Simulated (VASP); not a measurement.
# YbB2 (P6/mmm) in VASP: reference runs

Aim: a first look at YbB2 with PBE, on the cell as given and on a disturbed one, then over a range of volumes.

Program: VASP 6.6.1. These are calculated values, not measurements. Logs are shortened: lines on timing, memory, paths and dates and some standing lists are left out, and cuts for length are marked.

## (1) The crystal as given

Symmetry: P6/mmm, No. 191, hexagonal system. Conventional cell: a = 3.250 Å, b = 3.250 Å, c = 3.732 Å, α = 90.00°, β = 90.00°, γ = 120.00°. Around Yb (site symmetry 6/mmm) lie 12 B at 2.65 Å. B (site symmetry -6m2) has 3 B at 1.88 Å as nearest neighbours.

## (2) Single point, PBE, collinear spin, ferromagnetic start (atoms moved at random, drawn with an rms of 0.05 Å)

Contents of INCAR:

```
PREC = Accurate
ENCUT = 520
EDIFF = 1E-7
ISMEAR = -1
SIGMA = 0.05
LREAL = False
LASPH = True
NELM = 100
ALGO = Normal
ISIF = 2
LWAVE = False
LCHARG = False
ISPIN = 2
MAGMOM = 1 0 0
LORBIT = 11
LMAXMIX = 6
GGA = PE
NBANDS = 26
```

Contents of KPOINTS:

```
Automatic mesh
0
Gamma
  9 9 7
```

Contents of POSCAR:

```
YbB2
1.0
    3.2503000000      0.0000000000      0.0000000000
   -1.6251500000      2.8148423699      0.0000000000
    0.0000000000      0.0000000000      3.7315000000
Yb B
1 2
Direct
    0.0071110000      0.0052000000      0.0179830000
    0.6532000000      0.3279110000      0.4907200000
    0.3265890000      0.6599900000      0.5028640000
```

Potentials or basis: VASP PAW PBE potentials, release 64 (Yb, B).

The run is started by

```bash
cat potpaw_PBE.64/Yb/POTCAR potpaw_PBE.64/B/POTCAR > POTCAR
mpirun -np 1 vasp_std > vasp.out
```

OUTCAR:

```text
PREC = Accurate
   ENCUT = 520
   EDIFF = 1E-7
   ISMEAR = -1
   LREAL = False
   LASPH = True
   NELM = 100
   ISIF = 2
   ISPIN = 2
   LORBIT = 11
   GGA = PE

 ion  position               nearest neighbor table
   1  0.007  0.005  0.018-   2 2.53   3 2.58   2 2.60   2 2.60   3 2.60   3 2.64   3 2.66   2 2.68
                             3 2.68   3 2.71   2 2.74   2 2.74
   2  0.653  0.328  0.491-   3 1.85   3 1.88   3 1.90   1 2.53   1 2.60   1 2.60   1 2.68   1 2.74
                             1 2.74
   3  0.327  0.660  0.503-   2 1.85   2 1.88   2 1.90   1 2.58   1 2.60   1 2.64   1 2.66   1 2.68
                             1 2.71

  LATTYP: Found a hexagonal cell.
 ALAT       =     3.2503000000
 C/A-ratio  =     1.1480478725

  Lattice vectors:

 A1 = (   3.2503000000,   0.0000000000,   0.0000000000)
 A2 = (  -1.6251500000,   2.8148423699,   0.0000000000)
 A3 = (   0.0000000000,   0.0000000000,   3.7315000000)

Analysis of symmetry for initial positions (statically):
=====================================================================
 Subroutine PRICEL returns:
 Original cell was already a primitive cell.

 Routine SETGRP: Setting up the symmetry group for a
 hexagonal supercell.

 Subroutine GETGRP returns: Found  1 space group operations
 (whereof  1 operations were pure point group operations)
 out of a pool of 24 trial point group operations.

The static configuration has the point symmetry C_1 .

Analysis of symmetry for dynamics (positions and initial velocities):
=====================================================================
 Subroutine PRICEL returns:
 Original cell was already a primitive cell.

 Routine SETGRP: Setting up the symmetry group for a
 hexagonal supercell.

 Subroutine GETGRP returns: Found  1 space group operations
 (whereof  1 operations were pure point group operations)
 out of a pool of 24 trial point group operations.

The dynamic configuration has the point symmetry C_1 .

Analysis of structural, dynamic, and magnetic symmetry:
=====================================================================
 Subroutine PRICEL returns:
 Original cell was already a primitive cell.

 Routine SETGRP: Setting up the symmetry group for a
 hexagonal supercell.

 Subroutine GETGRP returns: Found  1 space group operations
 (whereof  1 operations were pure point group operations)
 out of a pool of 24 trial point group operations.

The overall configuration has the point symmetry C_1 .

 Subroutine INISYM returns: Found  1 space group operations
 (whereof  1 operations are pure point group operations),
 and found     1 'primitive' translations

----------------------------------------------------------------------------------------

                                     Primitive cell

  volume of cell :      34.1398

  direct lattice vectors                    reciprocal lattice vectors
     3.250300000  0.000000000  0.000000000     0.307663908  0.177629840  0.000000000
    -1.625150000  2.814842370  0.000000000     0.000000000  0.355259680  0.000000000
     0.000000000  0.000000000  3.731500000     0.000000000  0.000000000  0.267988744

  length of vectors
     3.250300000  3.250300000  3.731500000     0.355259680  0.355259680  0.267988744

  position of ions in fractional coordinates (direct lattice)
     0.007111000  0.005200000  0.017983000
     0.653200000  0.327911000  0.490720000
     0.326589000  0.659990000  0.502864000

  ion indices of the primitive-cell ions
   primitive index   ion index
                 1           1
                 2           2
                 3           3

----------------------------------------------------------------------------------------

 KPOINTS: Automatic mesh

Automatic generation of k-mesh.
 Grid dimensions read from file:
 generate k-points for:    9    9    7

 Generating k-lattice:

  Cartesian coordinates                     Fractional coordinates (reciprocal lattice)
     0.034184879  0.019736649  0.000000000     0.111111111  0.000000000  0.000000000
     0.000000000  0.039473298  0.000000000     0.000000000  0.111111111  0.000000000
     0.000000000  0.000000000  0.038284106     0.000000000  0.000000000  0.142857143

  Length of vectors
     0.039473298  0.039473298  0.038284106

  Shift w.r.t. Gamma in fractional coordinates (k-lattice)
     0.000000000  0.000000000  0.000000000

 Subroutine IBZKPT returns following result:
 ===========================================

 Found    284 irreducible k-points:

 Following reciprocal coordinates:
            Coordinates               Weight
  0.000000  0.000000  0.000000      1.000000
  0.111111  0.000000  0.000000      2.000000
  0.000000  0.111111  0.000000      2.000000
 -0.111111  0.111111  0.000000      2.000000
  0.222222  0.000000  0.000000      2.000000
  0.000000  0.222222  0.000000      2.000000
[... 16 lines left out ...]
  0.333333  0.111111  0.000000      2.000000
 -0.111111  0.444444  0.000000      2.000000
 [... further k-points ...]
   k-points           NKPTS =    284   k-points in BZ     NKDIM =    284   number of bands    NBANDS=     26
   number of dos      NEDOS =    301   number of ions     NIONS =      3
   total plane-waves  NPLWV =  16128
   dimension x,y,z NGX =    24 NGY =   24 NGZ =   28
   dimension x,y,z NGXF=    48 NGYF=   48 NGZF=   56
   ions per type =               1   2
   NGX,Y,Z   is equivalent  to a cutoff of  12.28, 12.28, 12.47 a.u.
   NGXF,Y,Z  is equivalent  to a cutoff of  24.55, 24.55, 24.95 a.u.
 SYSTEM =  unknown system
   PREC   = accura    normal or accurate (medium, high low for compatibility)
   ISTART =      0    job   : 0-new  1-cont  2-samecut
   ICHARG =      2    charge: 1-file 2-atom 10-const
   ISPIN  =      2    spin polarized calculation?
   LNONCOLLINEAR =      F non collinear calculations
   LSORBIT =      F    spin-orbit coupling
   LASPH  =      T    aspherical Exc in radial PAW
   ENCUT  =  520.0 eV  38.22 Ry    6.18 a.u.   6.04  6.04  6.94*2*pi/ulx,y,z
   NELM   =    100;   NELMIN=  2; NELMDL= -5     # of ELM steps
   EDIFF  = 0.1E-06   stopping-criterion for ELM
   LREAL  =      F    real-space projection
   EDIFFG = 0.1E-05   stopping-criterion for IOM
   NSW    =      0    number of steps for IOM
   IBRION =     -1    ionic relax: 0-MD 1-quasi-New 2-CG
   NFREE  =      0    steps in history (QN), initial steepest desc. (CG)
   ISIF   =      2    stress and relaxation
   ISYM   =      2    0-nonsym 1-usesym 2-fastsym
   POTIM  = 0.5000    time-step for ionic-motion
   TEBEG  =    0.0;   TEEND  =   0.0 temperature during run
   PSTRESS=    0.0 pullay stress
   NELECT =      30.0000    total number of electrons
   NUPDOWN=      -1.0000    fix difference up-down
   EMIN   =  10.00;   EMAX   =-10.00  energy-range for DOS
   EFERMI =   0.00;   METHOD = LEGACY
   ISMEAR =    -1;   SIGMA  =   0.05  broadening in eV -4-tet -1-fermi 0-gaus
   EFERMI_NEDOS =   21; number of points for ismear=-14 and -15
   IALGO  =     38    algorithm
   IMIX   =      4    mixing-type and parameters
     AMIX     =   0.40;   BMIX     =  1.00
     AMIX_MAG =   1.60;   BMIX_MAG =  1.00
  volume/ion in A,a.u.               =      11.38        76.80
  Fermi-wavevector in a.u.,A,eV,Ry     =   1.568056  2.963196 33.454003  2.458800
  Thomas-Fermi vector in A             =   2.670144
   LORBIT       =     11    0 simple, 1 ext, 2 COOP (PROOUT), +10 PAW based schemes
   GGA     = PE    functional components
   LHFCALC =     F    Hartree Fock is set to
   AEXX    =    0.0000 exact exchange contribution
   IVDW    =     0    specifies the selected vdW correction
   LEPSILON=     F    determine dielectric tensor
   LRPA    =     F    only Hartree local field effects (RPA)
 spin polarized calculation
  energy-cutoff  :      520.00
  volume of cell :       34.14
 maximum number of plane-waves:       939
   NGX = 13   NGY = 13   NGZ = 13

 number of electron      30.0000007 magnetization      -0.0009720

 number of electron      30.0000007 magnetization       0.0000528

 Free energy of the ion-electron system (eV)
  ---------------------------------------------------
  ext. energy  EPLUGINS =         0.00000000
  ---------------------------------------------------
  free energy    TOTEN  =       -18.07136337 eV

  energy without entropy =      -18.04022894  energy(sigma->0) =      -18.05579615

 E-fermi :   4.0807     XC(G=0): -12.3062

 val. band max:        4.0784446637   @ k =   0.2222  -0.2222   0.1429
 cond. band min:       4.0821809319   @ k =  -0.1111   0.2222   0.0000
 fundamental gap:      0.0037362681
 Fermi energy:         4.0806694443

 spin component 1

 k-point     1 :       0.0000    0.0000    0.0000
  band No.  band energies     occupation
      1     -46.7496      1.00000
      2     -18.9607      1.00000
      3     -18.5943      1.00000
      4     -18.5905      1.00000
      5      -7.0200      1.00000
      6       2.5267      1.00000
[... 18 lines left out ...]
     25      14.2604      0.00000
     26      21.0725      0.00000
[... 644 lines left out ...]
      4     -18.7883      1.00000
      5      -4.2542      1.00000
      6      -1.3411      1.00000
[... 18 lines left out ...]
     25      18.3198      0.00000
     26      20.7374      0.00000

 [... further k-points ...]

 spin component 2

 k-point     1 :       0.0000    0.0000    0.0000
  band No.  band energies     occupation
      1     -46.7496      1.00000
      2     -18.9606      1.00000
      3     -18.5943      1.00000
      4     -18.5905      1.00000
      5      -7.0200      1.00000
      6       2.5267      1.00000
[... 18 lines left out ...]
     25      14.2604      0.00000
     26      21.0721      0.00000
[... 644 lines left out ...]
      4     -18.7883      1.00000
      5      -4.2542      1.00000
      6      -1.3411      1.00000
[... 18 lines left out ...]
     25      18.3198      0.00000
     26      20.7374      0.00000

 [... further k-points ...]
[... 5 lines left out ...]
  --------------------------------------------------------------------------------------
  -------------------------------------------------------------------------------------
  Total        0.0684201      0.0840843      1.9387458      0.1099626      0.0886384      0.1098967
  in kB        3.2109490      3.9460675     90.9851433      5.1605343      4.1597906      5.1574407
  external PRESSURE =      32.7140533 kB  Pullay stress =       0.0000000 kB

 VOLUME and BASIS-vectors are now :
 -----------------------------------------------------------------------------
  energy-cutoff  :      520.00
  volume of cell :       34.14
      direct lattice vectors                 reciprocal lattice vectors
     3.250300000  0.000000000  0.000000000     0.307663908  0.177629840  0.000000000
    -1.625150000  2.814842370  0.000000000     0.000000000  0.355259680  0.000000000
     0.000000000  0.000000000  3.731500000     0.000000000  0.000000000  0.267988744

 POSITION                                       TOTAL-FORCE (eV/Angst)
 -----------------------------------------------------------------------------------
      0.01466      0.01464      0.06710        -0.241531     -0.204441     -0.730295
      1.59019      0.92302      1.83112         0.292199      0.074908      0.680565
     -0.01107      1.85777      1.87644        -0.050668      0.129534      0.049731
 -----------------------------------------------------------------------------------
    total drift:                                0.000424      0.000399     -0.000022

  FREE ENERGIE OF THE ION-ELECTRON SYSTEM (eV)
  ---------------------------------------------------
  free  energy   TOTEN  =       -18.0713633671 eV

  energy  without entropy=      -18.0402289371  energy(sigma->0) =      -18.05579615

 total charge

# of ion       s       p       d       f       tot
--------------------------------------------------
    1        2.169   6.180   0.667  13.368  22.383
    2        0.671   1.159   0.000   0.000   1.830
    3        0.670   1.157   0.000   0.000   1.827
--------------------------------------------------
tot          3.509   8.496   0.667  13.368  26.040

 magnetization (x)

# of ion       s       p       d       f       tot
--------------------------------------------------
    1       -0.000   0.000   0.000   0.000   0.000
    2        0.000   0.000   0.000   0.000   0.000
    3        0.000   0.000   0.000   0.000   0.000
--------------------------------------------------
tot         -0.000   0.000   0.000   0.000   0.000
```

Wall time 26 min (1 thread of Intel Xeon Platinum 8259CL at 2.50GHz (Skylake/Cascade Lake), shared host); peak memory 0.51 GiB.

Results:

* Free energy: -18.0714 eV
* Pressure: 3.3 GPa
* Largest force: 0.796 eV/Å
* Band gap on the k mesh: none (metal or under the smearing width)
* Net moment: 0.00 μB per cell
* Valence electrons inside the program's atomic spheres: Yb 22.38; B 1.83

Forces on the atoms (eV/Å):
```
Yb  -0.242 -0.204 -0.730
B    0.292  0.075  0.681
B   -0.051  0.130  0.050
```

Levels at points of the mesh, in eV from the Fermi level:
Spin up:
| k point | band 12 | band 13 | band 14 | band 15 | band 16 | band 17 | band 18 | band 19 |
| --- | --- | --- | --- | --- | --- | --- | --- | --- |
| (0.00, 0.00, 0.00) | -0.39 | -0.35 | -0.35 | -0.24 | 0.29 | 6.00 | 6.33 | 6.62 |
Spin down:
```
           k point  band 12  band 13  band 14  band 15  band 16  band 17  band 18  band 19
(0.00, 0.00, 0.00)    -0.39    -0.35    -0.35    -0.24     0.29     6.00     6.33     6.62
```

Caveat: spin-orbit coupling is left out, which moves the levels of the heavy elements; without U or exact exchange the f levels are misplaced, which can close gaps and shift moments and volumes. The state reached can hang on the start; a lower one may exist.

## (3) Single point, PBE, collinear spin, ferromagnetic start

Contents of INCAR:

```
SYSTEM = YbB2
  PREC = Accurate
  ENCUT = 520
  EDIFF = 1E-7
  ISMEAR = -1
  SIGMA = 0.05
  LREAL = .FALSE.
  LASPH = .TRUE.
  NELM = 150
  ALGO = Normal
  ISIF = 2
  LWAVE = .FALSE.
  LCHARG = .TRUE.
  ISPIN = 2
  MAGMOM = 1 0 0
  LORBIT = 11
  LMAXMIX = 6
  GGA = PE
  LELF = .TRUE.
  LVHAR = .TRUE.
  NBANDS = 26
```

Contents of KPOINTS:

```
Automatic mesh
0
G
  9 9 7
  0 0 0
```

Contents of POSCAR:

```
YbB2
1.0
    3.2503000000      0.0000000000      0.0000000000
   -1.6251500000      2.8148423699      0.0000000000
    0.0000000000      0.0000000000      3.7315000000
Yb B
1 2
Direct
    0.0000000000      0.0000000000      0.0000000000
    0.6666666667      0.3333333333      0.5000000000
    0.3333333333      0.6666666667      0.5000000000
```

Potentials or basis: VASP PAW PBE potentials, release 64 (Yb, B).

The run is started by

```bash
cat potpaw_PBE.64/Yb/POTCAR potpaw_PBE.64/B/POTCAR > POTCAR
mpirun -np 1 vasp_std > vasp.out
```

It took 7.2 min on 1 thread of Intel Xeon Platinum 8375C at 2.90GHz (Ice Lake), shared host; peak memory 0.22 GiB.

It converged, with:

* Free energy: -18.1165 eV
* Pressure: 2.7 GPa
* Band gap on the k mesh: none (metal or under the smearing width)
* Net moment: 0.00 μB per cell
* Valence electrons inside the program's atomic spheres: Yb 22.37; B 1.83

Stress tensor (GPa, compression positive):
```
-0.12  0.00  0.00
 0.00 -0.12  0.00
 0.00  0.00  8.34
```

Levels at points of the mesh, in eV from the Fermi level:
Spin up:
```csv
k point,band 12,band 13,band 14,band 15,band 16,band 17,band 18,band 19
"(0.00, 0.00, 0.00)",-0.41,-0.41,-0.34,-0.20,0.15,6.14,6.67,6.67
```
Spin down:
| k point | band 11 | band 12 | band 13 | band 14 | band 15 | band 16 | band 17 | band 18 | band 19 | band 20 |
| --- | --- | --- | --- | --- | --- | --- | --- | --- | --- | --- |
| (0.00, 0.00, 0.00) | -0.46 | -0.41 | -0.41 | -0.35 | -0.20 | 0.15 | 6.14 | 6.67 | 6.67 | 6.83 |

Caveat: spin-orbit coupling is left out, which moves the levels of the heavy elements; without U or exact exchange the f levels are misplaced, which can close gaps and shift moments and volumes. The state reached can hang on the start; a lower one may exist.

## (4) Equation of state, PBE, collinear spin, ferromagnetic start, 10.70 Å³/atom (volume scaled by 0.94)

Contents of INCAR:

```
PREC = Accurate
ENCUT = 520
EDIFF = 1E-7
ISMEAR = -1
SIGMA = 0.05
LREAL = F
LASPH = T
NELM = 120
ALGO = Normal
ISIF = 2
LWAVE = F
LCHARG = F
ISPIN = 2
MAGMOM = 1 0 0
LORBIT = 11
LMAXMIX = 6
GGA = PE
NBANDS = 26
```

Contents of KPOINTS:

```
Automatic mesh
0
Gamma
  9 9 7
```

Contents of POSCAR:

```
YbB2
1.0
    3.1839487292      0.0000000000      0.0000000000
   -1.5919743646      2.7573804838      0.0000000000
    0.0000000000      0.0000000000      3.6553255647
Yb B
1 2
Direct
    0.0000000000      0.0000000000      0.0000000000
    0.6666666667      0.3333333333      0.5000000000
    0.3333333333      0.6666666667      0.5000000000
```

The run is started by

```bash
cat potpaw_PBE.64/Yb/POTCAR potpaw_PBE.64/B/POTCAR > POTCAR
mpirun -np 1 vasp_std > vasp.out
```

Run time: 6.8 min. Hardware: 1 thread of Intel Xeon Platinum 8375C at 2.90GHz (Ice Lake), shared host; peak memory 0.21 GiB.

Results (log left out):

| Item | Value |
| --- | --- |
| Free energy | -18.0148 eV |
| Pressure | 13.5 GPa |
| Band gap on the k mesh | none (metal or under the smearing width) |
| Net moment | 0.00 μB per cell |
| Valence electrons inside the program's atomic spheres | Yb 22.48; B 1.89 |

Caveat: spin-orbit coupling is left out, which moves the levels of the heavy elements; without U or exact exchange the f levels are misplaced, which can close gaps and shift moments and volumes.

## (5) Equation of state, PBE, collinear spin, ferromagnetic start, 10.92 Å³/atom (volume scaled by 0.96)

Contents of INCAR:

```
SYSTEM = YbB2
PREC     = Accurate       ! precision mode
ENCUT    = 520            ! plane-wave cutoff, eV
EDIFF    = 1E-7           ! SCF threshold, eV
ISMEAR   = -1             ! smearing method
SIGMA    = 0.05           ! smearing width, eV
LREAL    = .False.        ! projectors in reciprocal space
LASPH    = .True.         ! aspherical terms in the spheres
NELM     = 150            ! most SCF steps
ALGO     = Normal         ! electronic algorithm
ISIF     = 2              ! what is computed and relaxed
LWAVE    = .False.        ! write WAVECAR
LCHARG   = .False.        ! write CHGCAR
ISPIN    = 2              ! spin polarisation
MAGMOM   = 1 0 0          ! initial moments
LORBIT   = 11             ! projections on sites
LMAXMIX  = 6              ! l up to which the mixer works
GGA      = PE             ! functional
NBANDS   = 26             ! bands
```

Contents of KPOINTS:

```
regular mesh
0
Gamma
  9 9 7
  0 0 0
```

Contents of POSCAR:

```
YbB2
1.0
    3.2063716421      0.0000000000      0.0000000000
   -1.6031858210      2.7767992960      0.0000000000
    0.0000000000      0.0000000000      3.6810681421
Yb B
1 2
Direct
    0.0000000000      0.0000000000      0.0000000000
    0.6666666667      0.3333333333      0.5000000000
    0.3333333333      0.6666666667      0.5000000000
```

The run is started by

```bash
cat potpaw_PBE.64/Yb/POTCAR potpaw_PBE.64/B/POTCAR > POTCAR
mpirun -np 1 vasp_std > vasp.out
```

Run time: 5.5 min. Hardware: 1 thread of Intel Xeon Platinum 8375C at 2.90GHz (Ice Lake), shared host; peak memory 0.22 GiB.

The run converged. Its results:

| Item | Value |
| --- | --- |
| Free energy | -18.0643 eV |
| Pressure | 9.5 GPa |
| Band gap on the k mesh | none (metal or under the smearing width) |
| Net moment | 0.00 μB per cell |
| Valence electrons inside the program's atomic spheres | Yb 22.44; B 1.87 |

Caveat: spin-orbit coupling is left out, which moves the levels of the heavy elements; without U or exact exchange the f levels are misplaced, which can close gaps and shift moments and volumes.

[end of part 1 of 2]
